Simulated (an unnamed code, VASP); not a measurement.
# Cross-check of BiBrO between VASP and the unnamed code

Aim: how closely do two programs agree when they are given the same cell, functional and k mesh?

Program: the unnamed code. Level of theory: plane waves, with VASP 6.6.1 beside it; band structure at PBE0. Results are calculated unless marked as measured.

The database entry behind the starting cell differs from later determinations by our own check (0.1 to 0.3 % short, probably kX units), so it need not match the best structure at ambient conditions.

## (1) Starting point

It takes space group P4/nmm (No. 129, tetragonal). Conventional cell: a = 3.916 Å, b = 3.916 Å, c = 8.077 Å, α = 90.00°, β = 90.00°, γ = 90.00°. Nearest to Bi lie 4 O at 2.32 Å and 4 Br at 3.18 Å. Nearest to Br lie 4 Bi at 3.18 Å. Nearest to O lie 4 Bi at 2.32 Å. Farther neighbours and most contacts between anions are not listed.

Structure file:

```xyz
6
Lattice="3.9160 0.0000 0.0000 0.0000 3.9160 0.0000 0.0000 0.0000 8.0770" Properties=species:S:1:pos:R:3 pbc="T T T"
Bi    0.0000    1.9580    1.2439
Bi    1.9580    0.0000    6.8331
Br    0.0000    1.9580    5.2743
Br    1.9580    0.0000    2.8027
O     0.0000    0.0000    0.0000
O     1.9580    1.9580    0.0000
```

## (2) VASP: band structure, PBE0

Levels along a path test the potential and the projectors away from the mesh points.

Lines of VASP's logs that name or quote its potential files are left out.

The run reads the wave functions of an earlier VASP run, which isn't shown here.

File INCAR:

```
SYSTEM = BiBrO
PREC = Accurate
ENCUT = 520
EDIFF = 1E-06
NELM = 100
ISMEAR = 0
SIGMA = 0.02
LREAL = .FALSE.
ALGO = Normal
LHFCALC = .TRUE.
AEXX = 0.25
GGA = PE
LASPH = .TRUE.
NBANDS = 34
PRECFOCK = Fast
HFRCUT = -1
LORBIT = 11
LWAVE = .FALSE.
LCHARG = .FALSE.
KPAR = 4
```

File POSCAR:

```
BiBrO
1.0
    3.9160000000      0.0000000000      0.0000000000
    0.0000000000      3.9160000000      0.0000000000
    0.0000000000      0.0000000000      8.0770000000
Bi Br O
2 2 2
Direct
    0.0000000000      0.5000000000      0.1540000000
    0.5000000000      0.0000000000      0.8460000000
    0.0000000000      0.5000000000      0.6530000000
    0.5000000000      0.0000000000      0.3470000000
    0.0000000000      0.0000000000      0.0000000000
    0.5000000000      0.5000000000      0.0000000000
```

File KPOINTS:

```
Automatic mesh
0
Gamma
4 4 2
0 0 0
```

File KPOINTS_OPT:

```
Line mode
6
Line-mode
Reciprocal
  0.00000000   0.00000000   0.00000000 GAMMA
  0.00000000   0.50000000   0.00000000 X

  0.00000000   0.50000000   0.00000000 X
  0.50000000   0.50000000   0.00000000 M

  0.50000000   0.50000000   0.00000000 M
  0.00000000   0.00000000   0.00000000 GAMMA

  0.00000000   0.00000000   0.00000000 GAMMA
  0.00000000   0.00000000   0.50000000 Z

  0.00000000   0.00000000   0.50000000 Z
  0.00000000   0.50000000   0.50000000 R

  0.00000000   0.50000000   0.50000000 R
  0.50000000   0.50000000   0.50000000 A

  0.50000000   0.50000000   0.50000000 A
  0.00000000   0.00000000   0.50000000 Z

  0.00000000   0.50000000   0.00000000 X
  0.00000000   0.50000000   0.50000000 R

  0.50000000   0.50000000   0.00000000 M
  0.50000000   0.50000000   0.50000000 A
```

The projector-augmented-wave data sets are Bi_d, Br and O (PBE family, release 64).

Command:

```
> mpirun -np 8 vasp_std
```

Numbers of over 12 decimals in the logs are rounded to 6 here.

The log of the run:

```text
[banner, memory and clock lines left out]
running    8 mpi-ranks, on    1 nodes
 distrk:  each k-point on    2 cores,    4 groups
 distr:  one band on    1 cores,    2 groups

 POSCAR found type information on POSCAR BiBrO
 POSCAR found :  3 types and       6 ions
|                                                                             |
|           W    W    AA    RRRRR   N    N  II  N    N   GGGG   !!!           |
|           W    W   A  A   R    R  NN   N  II  NN   N  G    G  !!!           |
|           W    W  A    A  R    R  N N  N  II  N N  N  G       !!!           |
|           W WW W  AAAAAA  RRRRR   N  N N  II  N  N N  G  GGG   !            |
|           WW  WW  A    A  R   R   N   NN  II  N   NN  G    G                |
|           W    W  A    A  R    R  N    N  II  N    N   GGGG   !!!           |
|                                                                             |
|     For optimal performance we recommend to set                             |
|       NCORE = 2 up to number-of-cores-per-socket                            |
|     NCORE specifies how many cores store one orbital (NPAR=cpu/NCORE).      |
|     This setting can greatly improve the performance of VASP for DFT.       |
|     The default, NCORE=1 might be grossly inefficient on modern             |
|     multi-core architectures or massively parallel machines. Do your        |
|     Unfortunately you need to use the default for GW and RPA                |
|     calculations (for HF NCORE is supported but not extensively tested      |
|     yet).                                                                   |
|                                                                             |

 LDA part: xc-table for (Slater+PW92), standard interpolation
 found WAVECAR, reading the header
 POSCAR, INCAR and KPOINTS ok, starting setup
 FFT: planning ... GRIDC
 FFT: planning ... GRID_SOFT
 FFT: planning ... GRID
 HFRCUT set to (new)   9.817455
 reading WAVECAR
 the WAVECAR file was read successfully
 initial charge from wavefunction
 entering main loop
       N       E                     dE             d eps       ncg     rms          rms(c)
DAV:   1    -0.373385637577E+02   -0.37339E+02   -0.13874E+00  1030   0.106E+01    0.167E+00
DAV:   2    -0.373429440410E+02   -0.43803E-02   -0.21528E-01   904   0.329E+00    0.116E+00
DAV:   3    -0.373326052165E+02    0.10339E-01   -0.72286E-02  1138   0.173E+00    0.700E-01
DAV:   4    -0.373315537691E+02    0.10514E-02   -0.86606E-03   856   0.645E-01    0.415E-01
DAV:   5    -0.373310068580E+02    0.54691E-03   -0.55621E-03  1100   0.515E-01    0.228E-01
DAV:   6    -0.373310796257E+02   -0.72768E-04   -0.69739E-04   888   0.158E-01    0.152E-01
DAV:   7    -0.373309642877E+02    0.11534E-03   -0.14114E-04  1172   0.109E-01    0.866E-02
DAV:   8    -0.373309696011E+02   -0.53134E-05   -0.10934E-04   880   0.566E-02    0.483E-02
DAV:   9    -0.373309642262E+02    0.53749E-05   -0.10299E-05   908   0.313E-02    0.260E-02
DAV:  10    -0.373309648818E+02   -0.65566E-06   -0.91526E-06   778   0.193E-02
   1 F= -.37330965E+02 E0= -.37330965E+02  d E =-.566162E-21
 Start KPOINTS_OPT (optional k-point list driver)
k-point batch [1-12\54]
       N       E                     dE             ncg
DAV:   1     0.291486368188E+04   -0.11657E+05      816
DAV:   2    -0.487885741561E+04   -0.77937E+04      840
DAV:   3    -0.622614664094E+04   -0.13473E+04      936
DAV:   4    -0.634993506682E+04   -0.12379E+03      922
DAV:   5    -0.635449304320E+04   -0.45580E+01     1114
DAV:   6    -0.635463201012E+04   -0.13897E+00     1048
DAV:   7    -0.635463585356E+04   -0.38434E-02     1174
DAV:   8    -0.635463597259E+04   -0.11903E-03      994
DAV:   9    -0.635463597552E+04   -0.29302E-05      672
DAV:  10    -0.635463597566E+04   -0.13934E-06      656
[...]
k-point batch [49-54\54]
       N       E                     dE             ncg
DAV:   1     0.104620725952E+05   -0.10793E+05      408
DAV:   2     0.654741748609E+04   -0.39147E+04      448
DAV:   3     0.596314272080E+04   -0.58427E+03      480
DAV:   4     0.592556616457E+04   -0.37577E+02      464
DAV:   5     0.592430791500E+04   -0.12582E+01      546
DAV:   6     0.592427363191E+04   -0.34283E-01      546
DAV:   7     0.592427277240E+04   -0.85951E-03      564
DAV:   8     0.592427275818E+04   -0.14221E-04      516
DAV:   9     0.592427275798E+04   -0.20314E-06      332
```

Hardware: 8 MPI ranks of Intel Xeon Platinum 8259CL at 2.50GHz (Skylake/Cascade Lake), shared host.

From OUTCAR (step 2):

```text
ion  position               nearest neighbor table
   1  0.000  0.500  0.154-   5 2.32   6 2.32   5 2.32   6 2.32   4 3.18   4 3.18   4 3.18   4 3.18
                             2 3.72   2 3.72   2 3.72   2 3.72
   2  0.500  0.000  0.846-   5 2.32   6 2.32   6 2.32   5 2.32   3 3.18   3 3.18   3 3.18   3 3.18
                             1 3.72   1 3.72   1 3.72   1 3.72
   3  0.000  0.500  0.653-   2 3.18   2 3.18   2 3.18   2 3.18
   4  0.500  0.000  0.347-   1 3.18   1 3.18   1 3.18   1 3.18
   5  0.000  0.000  0.000-   1 2.32   2 2.32   1 2.32   2 2.32
   6  0.500  0.500  0.000-   1 2.32   2 2.32   2 2.32   1 2.32

  LATTYP: Found a simple tetragonal cell.
 ALAT       =     3.9160000000
 C/A-ratio  =     2.0625638407

 Subroutine GETGRP returns: Found 16 space group operations
 (whereof  8 operations were pure point group operations)

The static configuration has the point symmetry D_2d.
 The point group associated with its full space group is D_4h.

 Found     12 irreducible k-points:

   k-points           NKPTS =     12   k-points in BZ     NKDIM =     32   number of bands    NBANDS=     34

   dimension x,y,z NGX =    30 NGY =   30 NGZ =   60
   dimension x,y,z NGXF=    60 NGYF=   60 NGZF=  120

   ENCUT  =  520.0 eV  38.22 Ry    6.18 a.u.   7.28  7.28 15.02*2*pi/ulx,y,z

   NELECT =      56.0000    total number of electrons

 k-points in reciprocal lattice and weights: Automatic mesh
   0.00000000  0.00000000  0.00000000       0.031
   0.25000000  0.00000000  0.00000000       0.125
   0.50000000  0.00000000  0.00000000       0.062
   0.25000000  0.25000000  0.00000000       0.125
   0.50000000  0.25000000  0.00000000       0.125
   0.50000000  0.50000000  0.00000000       0.031
   0.00000000  0.00000000  0.50000000       0.031
   0.25000000  0.00000000  0.50000000       0.125
   0.50000000  0.00000000  0.50000000       0.062
   0.25000000  0.25000000  0.50000000       0.125
   0.50000000  0.25000000  0.50000000       0.125
   0.50000000  0.50000000  0.50000000       0.031

  exchange ACFDT corr.  =         0.00000000  see jH, gK, PRB 81, 115126

 average (electrostatic) potential at core
       1 -99.6950       2 -99.6950       3 -55.7105       4 -55.7105       5 -63.4610
       6 -63.4610

 E-fermi :   3.2428

 k-point     1 :       0.0000    0.0000    0.0000
  band No.  band energies     occupation
    ...
     24       1.9781      2.00000
     25       1.9781      2.00000
     26       2.2895      2.00000
     27       2.2895      2.00000
     28       2.4876      2.00000
     29       7.2304      0.00000
     30       8.1654      0.00000
     31       9.9845      0.00000
     32       9.9845      0.00000
     33      11.8298      0.00000
    ...

 k-point     2 :       0.2500    0.0000    0.0000
  band No.  band energies     occupation
    ...
     24       2.1852      2.00000
     25       2.4517      2.00000
     26       2.6411      2.00000
     27       2.7242      2.00000
     28       3.0461      2.00000
     29       8.8887      0.00000
     30       9.1741      0.00000
     31       9.1953      0.00000
     32       9.7174      0.00000
     33      10.3106      0.00000
    ...

 k-point     3 :       0.5000    0.0000    0.0000
  band No.  band energies     occupation
    ...
     24       1.9302      2.00000
     25       2.5325      2.00000
     26       2.5325      2.00000
     27       3.0844      2.00000
     28       3.0844      2.00000
     29       9.3045      0.00000
     30       9.3045      0.00000
     31       9.8920      0.00000
     32       9.8920      0.00000
     33      10.5298      0.00000
    ...

  energy-cutoff  :      520.00
  volume of cell :      123.86
      direct lattice vectors                 reciprocal lattice vectors
     3.916000000  0.000000000  0.000000000     0.255362615  0.000000000  0.000000000
     0.000000000  3.916000000  0.000000000     0.000000000  0.255362615  0.000000000
     0.000000000  0.000000000  8.077000000     0.000000000  0.000000000  0.123808345

 POSITION                                       TOTAL-FORCE (eV/Angst)
 -----------------------------------------------------------------------------------
      0.00000      1.95800      1.24386        -0.000000      0.000000     -0.062204
      1.95800      0.00000      6.83314        -0.000000      0.000000      0.062204
      0.00000      1.95800      5.27428         0.000000     -0.000000      0.145300
      1.95800      0.00000      2.80272        -0.000000      0.000000     -0.145300
      0.00000      0.00000      0.00000         0.000000      0.000000     -0.000000
      1.95800      1.95800      0.00000        -0.000000     -0.000000     -0.000000
 -----------------------------------------------------------------------------------
    total drift:                                0.000014      0.000014      0.000001

  FREE ENERGIE OF THE ION-ELECTRON SYSTEM (eV)
  ---------------------------------------------------
  free  energy   TOTEN  =       -37.3309648818 eV

  energy  without entropy=      -37.3309648818  energy(sigma->0) =      -37.33096488

 total charge
# of ion       s       p       d       tot
------------------------------------------
    1        1.704   0.791  10.018  12.513
    2        1.704   0.791  10.018  12.513
    3        1.608   3.288   0.011   4.906
    4        1.608   3.288   0.011   4.906
    5        1.578   3.452   0.000   5.030
    6        1.578   3.452   0.000   5.030
--------------------------------------------------
tot          9.779  15.060  20.057  44.897

[... 3 further parts left out ...]
```

The k-mesh is coarse for unscreened exact exchange, which converges slowly with it. Spin-orbit coupling is off here; with elements this heavy it splits and shifts levels by tenths of an eV or more.

(Part 1 of 2 ends here.)

[Lines on the potential files, build, host, timing and source positions are cut from VASP's logs without a mark.]

[Logs are printed without paths, hosts, clocks, repeated set-up lines and the standing remarks that a program may print on its own settings, such as how far it seeks lower states.]

[Hosts, paths, dates, database ids (printed as entryN), source tags and the programs' standing remarks are cut or masked in the printed files.]
